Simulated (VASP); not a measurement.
HfTeSe:

```
CELL_PARAMETERS angstrom
3.88401 0.00000 0.00000
-1.94201 3.36365 0.00000
0.00000 0.00000 6.76958
ATOMIC_POSITIONS crystal
Hf 0.00000 0.00000 0.98177
Te 0.66667 0.33333 0.25072
Se 0.33333 0.66667 0.76752
```

The cell comes from a database or a generator and needn't be the stable form of this composition.

| Quantity | Value |
| --- | --- |
| Program | VASP 6.6.1 |
| Task | single point |
| Functional | PBEsol |
| Potentials or basis | VASP PAW PBE potentials, release 64 (Hf_pv, Te, Se) |
| Cutoff | 520 eV |
| k mesh | 8 × 8 × 4 |
| Occupations | fermi-dirac, width 0.05 eV |
| Spin | no spin polarisation |

On this cell: pressure -2.0 GPa; largest force 0.113 eV/Å; band gap on the k mesh none (metal or under the smearing width).

The same run follows on a disturbed copy (atoms moved at random, drawn with an rms of 0.05 Å):

```
Hf Te Se
1.0
     3.88401    0.00000    0.00000
    -1.94201    3.36365    0.00000
     0.00000    0.00000    6.76958
Hf Te Se
1 1 1
Direct
  0.00793 0.00951 0.97831
  0.66197 0.32813 0.25530
  0.34686 0.68081 0.76886
```

Question: What does the disturbed cell give?

Answer: The energy (extrapolated to zero smearing) moves by +5.0 meV/atom; pressure -2.5 GPa; largest force 0.442 eV/Å; band gap on the k mesh none (metal or under the smearing width).

Forces on the atoms (eV/Å):
```
Hf   0.019  0.006  0.442
Te   0.076  0.144 -0.330
Se  -0.095 -0.149 -0.112
```

Stress tensor (GPa, compression positive):
```
-2.66  0.17  0.49
 0.17 -3.25  0.85
 0.49  0.85 -1.50
```

Run times: of two timed runs behind this (PBEsol single point; inputs of 3 atoms), the shorter needed 32 s of wall time and the longer 1.9 min, on one MPI rank of Intel Xeon Platinum 8488C (Sapphire Rapids). Launch command: `mpirun -np 1 vasp_std > vasp.out`. The hosts were shared with other jobs, which can slow a run.
